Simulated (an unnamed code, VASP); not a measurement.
# NiTe (Imgreite): VASP beside the unnamed code

One calculation is typed for both programs; each brings its own data sets and cutoff. How far apart do they land? The cell is taken from a series of VASP runs on this material, whose earlier steps may have relaxed, scaled or displaced it; both programs get it as it stands.

Main program and level: unnamed code; plane waves, with VASP 6.6.1 beside it; relaxation of cell and atoms at PBEsol with D3(BJ).

## 1. Set-up

The structure is hexagonal, space group P6_3/mmc (No. 194). Conventional cell: a = 3.924 Å, b = 3.924 Å, c = 5.134 Å, α = 90.00°, β = 90.00°, γ = 120.00°. Nearest to Te lie 6 Ni at 2.60 Å. Ni has 2 Ni at 2.57 Å and 6 Te at 2.60 Å nearest. Farther neighbours and most contacts between anions are not listed.

Structure file:

```xyz
4
Lattice="3.9237 0.0000 0.0000 -1.9618 3.3980 0.0000 0.0000 0.0000 5.1344" Properties=species:S:1:pos:R:3 pbc="T T T"
Te    1.9618    1.1327    3.8508
Te    0.0000    2.2653    1.2836
Ni    0.0000    0.0000    2.5672
Ni    0.0000    0.0000    0.0000
```

## 2. VASP: relaxation of cell and atoms, PBEsol with D3(BJ)

The relaxed volume is the usual yardstick between codes: its relative difference is about their pressure difference at one cell divided by the bulk modulus.

Lines of VASP's logs that name or quote its potential files are left out.

File INCAR:

```
SYSTEM = NiTe
PREC = Accurate
ENCUT = 450
EDIFF = 1E-06
NELM = 100
ISMEAR = 0
SIGMA = 0.05
LREAL = .FALSE.
ALGO = Normal
GGA = PS
IVDW = 12
NBANDS = 24
ISPIN = 2
MAGMOM = 0 0 0 0
LASPH = .TRUE.
LMAXMIX = 4
LORBIT = 11
LWAVE = .FALSE.
LCHARG = .FALSE.
KPAR = 8
IBRION = 2
NSW = 50
ISIF = 3
EDIFFG = -0.006
```

File POSCAR:

```
NiTe
1.0
    3.9236512828      0.0000000000      0.0000000000
   -1.9618256415      3.3979816865      0.0000000000
    0.0000000000      0.0000000000      5.1343967987
Te Ni
2 2
Direct
    0.6666666667      0.3333333333      0.7500000000
    0.3333333333      0.6666666667      0.2500000000
    0.0000000000      0.0000000000      0.5000000000
    0.0000000000      0.0000000000      0.0000000000
```

File KPOINTS:

```
Automatic mesh
0
Gamma
12 12 6
0 0 0
```

The projector-augmented-wave data sets are Te and Ni (PBE family, release 64).

Run with:

```console
mpirun -np 8 vasp_std
```

Numbers of over 12 decimals in the logs are rounded to 6 here.

Log:

```text
[banner, memory and clock lines left out]
running    8 mpi-ranks, on    1 nodes
 distrk:  each k-point on    1 cores,    8 groups
 distr:  one band on    1 cores,    1 groups

 POSCAR found type information on POSCAR TeNi
 POSCAR found :  2 types and       4 ions
|                                                                             |
|           W    W    AA    RRRRR   N    N  II  N    N   GGGG   !!!           |
|           W    W   A  A   R    R  NN   N  II  NN   N  G    G  !!!           |
|           W    W  A    A  R    R  N N  N  II  N N  N  G       !!!           |
|           W WW W  AAAAAA  RRRRR   N  N N  II  N  N N  G  GGG   !            |
|           WW  WW  A    A  R   R   N   NN  II  N   NN  G    G                |
|           W    W  A    A  R    R  N    N  II  N    N   GGGG   !!!           |
|                                                                             |
|     For optimal performance we recommend to set                             |
|       NCORE = 2 up to number-of-cores-per-socket                            |
|     NCORE specifies how many cores store one orbital (NPAR=cpu/NCORE).      |
|     This setting can greatly improve the performance of VASP for DFT.       |
|     The default, NCORE=1 might be grossly inefficient on modern             |
|     multi-core architectures or massively parallel machines. Do your        |
|     Unfortunately you need to use the default for GW and RPA                |
|     calculations (for HF NCORE is supported but not extensively tested      |
|     yet).                                                                   |
|                                                                             |

|                                                                             |
|               ----> ADVICE to this user running VASP <----                  |
|                                                                             |
|     You enforced a specific xc type in the INCAR file but a different       |
|     [... a line on the potential file left out ...]
|     I HOPE YOU KNOW WHAT YOU ARE DOING!                                     |
|                                                                             |

 LDA part: xc-table for (Slater+PW92), standard interpolation
 POSCAR, INCAR and KPOINTS ok, starting setup
 FFT: planning ... GRIDC
 FFT: planning ... GRID_SOFT
 FFT: planning ... GRID
 WAVECAR not read
 entering main loop
       N       E                     dE             d eps       ncg     rms          rms(c)
DAV:   1     0.178812059141E+03    0.17881E+03   -0.12196E+04  7312   0.126E+03
DAV:   2    -0.102505275128E+02   -0.18906E+03   -0.17774E+03  7496   0.276E+02
DAV:   3    -0.211599890635E+02   -0.10909E+02   -0.10540E+02  9328   0.793E+01
DAV:   4    -0.214393961600E+02   -0.27941E+00   -0.27917E+00  8776   0.120E+01
DAV:   5    -0.214466825343E+02   -0.72864E-02   -0.72859E-02  9840   0.195E+00    0.186E+01
DAV:   6    -0.229461376206E+02   -0.14995E+01   -0.17294E+01  8008   0.749E+01    0.168E+01
DAV:   7    -0.202825627386E+02    0.26636E+01   -0.78523E+00  8640   0.603E+01    0.632E+00
DAV:   8    -0.202607966609E+02    0.21766E-01   -0.61776E-01  8200   0.460E+00    0.247E+00
DAV:   9    -0.202382487018E+02    0.22548E-01   -0.57132E-02  8992   0.411E+00    0.136E+00
DAV:  10    -0.202385249963E+02   -0.27629E-03   -0.35257E-03  8488   0.457E-01    0.116E+00
DAV:  11    -0.202365457963E+02    0.19792E-02   -0.16002E-03 10864   0.560E-01    0.362E-01
DAV:  12    -0.202364584711E+02    0.87325E-04   -0.94833E-04 11488   0.297E-01    0.794E-02
DAV:  13    -0.202364535937E+02    0.48774E-05   -0.47506E-05  8576   0.596E-02    0.541E-02
DAV:  14    -0.202364519813E+02    0.16124E-05   -0.82684E-06  8552   0.176E-02    0.143E-02
DAV:  15    -0.202364520358E+02   -0.54470E-07   -0.67501E-07  4664   0.714E-03
   1 F= -.22267667E+02 E0= -.22264662E+02  d E =-.222677E+02  mag=     0.0000
[...]
2 F= -.22267572E+02 E0= -.22264563E+02  d E =0.944609E-04  mag=     0.0000
[...]
3 F= -.22267645E+02 E0= -.22264638E+02  d E =0.219553E-04  mag=     0.0000
[...]
4 F= -.22267661E+02 E0= -.22264655E+02  d E =0.628418E-05  mag=     0.0000
[...]
5 F= -.22267663E+02 E0= -.22264657E+02  d E =0.418983E-05  mag=    -0.0000
[...]
6 F= -.22267664E+02 E0= -.22264659E+02  d E =0.261206E-05  mag=    -0.0000
 curvature:  -0.09 expect dE=-0.247E-05 dE for cont linesearch -0.217E-05
 ZBRENT: bisectioning
 opt :   0.0274  next Energy=   -22.267665 (dE= 0.149E-05)
 bond charge predicted
       N       E                     dE             d eps       ncg     rms          rms(c)
DAV:   1    -0.202365357754E+02    0.83052E-04   -0.94690E-06  7760   0.435E-02    0.978E-03
DAV:   2    -0.202365375034E+02   -0.17280E-05   -0.15343E-05  8512   0.742E-02    0.133E-02
DAV:   3    -0.202365348230E+02    0.26804E-05   -0.65275E-06  7424   0.507E-02    0.185E-03
DAV:   4    -0.202365347894E+02    0.33589E-07   -0.22810E-07  3696   0.291E-03
   7 F= -.22267665E+02 E0= -.22264660E+02  d E =0.202112E-05  mag=    -0.0000
 curvature:  -0.05 expect dE=-0.615E-06 dE for cont linesearch -0.495E-06
 trial: gam= 0.00000 g(F)=  0.401E-46 g(S)=  0.131E-04 ort =-0.287E-04 (trialstep = 0.805E+00)
 search vector abs. value=  0.131E-04
 reached required accuracy - stopping structural energy minimisation
```

OUTCAR, selected parts (step 2):

```text
ion  position               nearest neighbor table
   1  0.667  0.333  0.750-   3 2.60   4 2.60   3 2.60   4 2.60   3 2.60   4 2.60   2 3.42   2 3.42
                             2 3.42   2 3.42   2 3.42   2 3.42
   2  0.333  0.667  0.250-   3 2.60   4 2.60   3 2.60   4 2.60   3 2.60   4 2.60   1 3.42   1 3.42
                             1 3.42   1 3.42   1 3.42   1 3.42
   3  0.000  0.000  0.500-   4 2.57   4 2.57   1 2.60   2 2.60   1 2.60   2 2.60   1 2.60   2 2.60

  LATTYP: Found a hexagonal cell.
 ALAT       =     3.9236512828
 C/A-ratio  =     1.3085762288

 Subroutine GETGRP returns: Found 24 space group operations
 (whereof 12 operations were pure point group operations)

The static configuration has the point symmetry D_3d.
 The point group associated with its full space group is D_6h.

 Found     76 irreducible k-points:

   k-points           NKPTS =     76   k-points in BZ     NKDIM =     76   number of bands    NBANDS=     24

   dimension x,y,z NGX =    28 NGY =   28 NGZ =   36
   dimension x,y,z NGXF=    56 NGYF=   56 NGZF=   72

   ENCUT  =  450.0 eV  33.07 Ry    5.75 a.u.   6.79  6.79  8.88*2*pi/ulx,y,z

   NELECT =      32.0000    total number of electrons

 k-points in reciprocal lattice and weights: Automatic mesh
   0.00000000  0.00000000  0.00000000       0.001
   0.08333333 -0.00000000  0.00000000       0.007
   0.16666667 -0.00000000  0.00000000       0.007
   0.25000000 -0.00000000  0.00000000       0.007
   0.33333333  0.00000000  0.00000000       0.007
   0.41666667  0.00000000  0.00000000       0.007
   0.50000000 -0.00000000  0.00000000       0.003
   0.08333333  0.08333333  0.00000000       0.007
   0.16666667  0.08333333  0.00000000       0.014
[...]
0.33333333  0.25000000  0.50000000       0.014
   0.33333333  0.33333333  0.50000000       0.002

 Edisp (eV)   -2.03105

 average (electrostatic) potential at core
       1 -84.6284       2 -84.6284       3 -80.7307       4 -80.7307

 E-fermi :  10.5121

 spin component 1
 k-point     1 :       0.0000    0.0000    0.0000
  band No.  band energies     occupation
    ...
     11       9.1341      1.00000
     12       9.1341      1.00000
     13       9.3813      1.00000
     14       9.3813      1.00000
     15      10.3320      1.00000
     16      11.8814      0.00000
     17      11.8814      0.00000
     18      12.1026      0.00000
     19      12.4126      0.00000
     20      14.4163      0.00000
    ...

 k-point     2 :       0.0833   -0.0000    0.0000
  band No.  band energies     occupation
    ...
     11       9.0186      1.00000
     12       9.1268      1.00000
     13       9.1345      1.00000
     14       9.2911      1.00000
     15      10.3006      1.00000
     16      11.3846      0.00000
     17      11.9797      0.00000
     18      12.0912      0.00000
     19      13.1989      0.00000
     20      14.8561      0.00000
    ...

 k-point     3 :       0.1667   -0.0000    0.0000
  band No.  band energies     occupation
    ...
     11       8.5987      1.00000
     12       9.0669      1.00000
     13       9.1098      1.00000
     14       9.1358      1.00000
     15      10.1926      1.00000
     16      10.8441      0.00000
     17      11.9672      0.00000
     18      12.2131      0.00000
     19      13.8824      0.00000
     20      15.0928      0.00000
    ...

 k-point     4 :       0.2500   -0.0000    0.0000
  band No.  band energies     occupation
    ...
     12       8.7986      1.00000
     13       9.0900      1.00000
     14       9.1384      1.00000
     15       9.9476      1.00000
     16      10.3254      1.00000
     17      11.6402      0.00000
     18      12.4715      0.00000
     19      13.7279      0.00000
     20      15.4918      0.00000
     21      15.5281      0.00000
    ...

 k-point     5 :       0.3333    0.0000    0.0000
  band No.  band energies     occupation
    ...
     12       8.5610      1.00000
     13       9.0712      1.00000
     14       9.1422      1.00000
     15       9.4986      1.00000
     16       9.8857      1.00000
     17      11.2974      0.00000
     18      12.6810      0.00000
     19      13.4898      0.00000
     20      15.1516      0.00000
     21      15.3318      0.00000
    ...

 k-point     6 :       0.4167    0.0000    0.0000
  band No.  band energies     occupation
    ...
     12       8.5407      1.00000
     13       8.9881      1.00000
     14       9.0750      1.00000
     15       9.1461      1.00000
     16       9.6109      1.00000
     17      11.1149      0.00000
     18      12.8113      0.00000
     19      13.3732      0.00000
     20      14.7853      0.00000
     21      15.1070      0.00000
    ...

 Edisp (eV)   -2.03113

  Total      -0.02236    -0.02236    -0.00947     0.00000     0.00000    -0.00000
  in kB      -0.52330    -0.52330    -0.22161     0.00000     0.00000    -0.00000
  external pressure =       -0.42 kB  Pullay stress =        0.00 kB

  energy-cutoff  :      450.00
  volume of cell :       68.46
      direct lattice vectors                 reciprocal lattice vectors
     3.923705389 -0.000000000 -0.000000000     0.254861133  0.147144144  0.000000000
    -1.961852695  3.398028544  0.000000000     0.000000000  0.294288287  0.000000000
     0.000000000 -0.000000000  5.134489620     0.000000000 -0.000000000  0.194761325

 POSITION                                       TOTAL-FORCE (eV/Angst)
 -----------------------------------------------------------------------------------
      1.96185      1.13268      3.85087        -0.000000     -0.000000      0.000000
     -0.00000      2.26535      1.28362         0.000000      0.000000      0.000000
     -1.96185      3.39803      2.56724         0.000000      0.000000      0.000000
     -1.96185      3.39803      5.13449         0.000000      0.000000      0.000000
 -----------------------------------------------------------------------------------
    total drift:                               -0.000000      0.000000      0.000000

  FREE ENERGIE OF THE ION-ELECTRON SYSTEM (eV)
  ---------------------------------------------------
  free  energy   TOTEN  =       -22.2676648100 eV

  energy  without entropy=      -22.2616544316  energy(sigma->0) =      -22.26465962

 reached required accuracy - stopping structural energy minimisation

 total charge
# of ion       s       p       d       tot
------------------------------------------
    1        1.386   1.892   0.109   3.388
    2        1.386   1.892   0.109   3.388
    3        0.429   0.479   8.503   9.411
    4        0.429   0.479   8.503   9.411
--------------------------------------------------
tot          3.630   4.743  17.225  25.598

 magnetization (x)
# of ion       s       p       d       tot
------------------------------------------
    1       -0.000  -0.000  -0.000  -0.000
    2       -0.000  -0.000  -0.000  -0.000
    3        0.000   0.000  -0.000  -0.000
    4        0.000   0.000  -0.000  -0.000
--------------------------------------------------
tot          0.000  -0.000  -0.000  -0.000

[... 1 further part left out ...]
```

CONTCAR:

```
NiTe
   1.00000000000000
     3.9237053888984930   -0.0000000000000016   -0.0000000000000000
    -1.9618526945492492    3.3980285437557960    0.0000000000000000
     0.0000000000000000   -0.0000000000000000    5.1344896199126469
  Te              Ni
     2     2
Direct
     0.6666666667000030    0.3333333332999970    0.7500000000000000
     0.3333333332999970    0.6666666667000030    0.2500000000000000
     0.0000000000000000    1.0000000000000000    0.5000000000000000
     0.0000000000000000    1.0000000000000000    1.0000000000000000
```

This run allows spin, but its moments start at zero, where symmetry between the spins tends to hold them, although Ni can carry a moment. The run keeps the 24 symmetry operations of its start, so it cannot find a distortion of lower symmetry.

(Continued in part 2 of 2.)

[Lines on the potential files, build, host, timing and source positions are cut from VASP's logs without a mark.]

[Logs are printed without paths, hosts, clocks, repeated set-up lines and the standing remarks that a program may print on its own settings, such as how far it seeks lower states.]

[Hosts, paths, dates, database ids (printed as entryN), source tags and the programs' standing remarks are cut or masked in the printed files.]
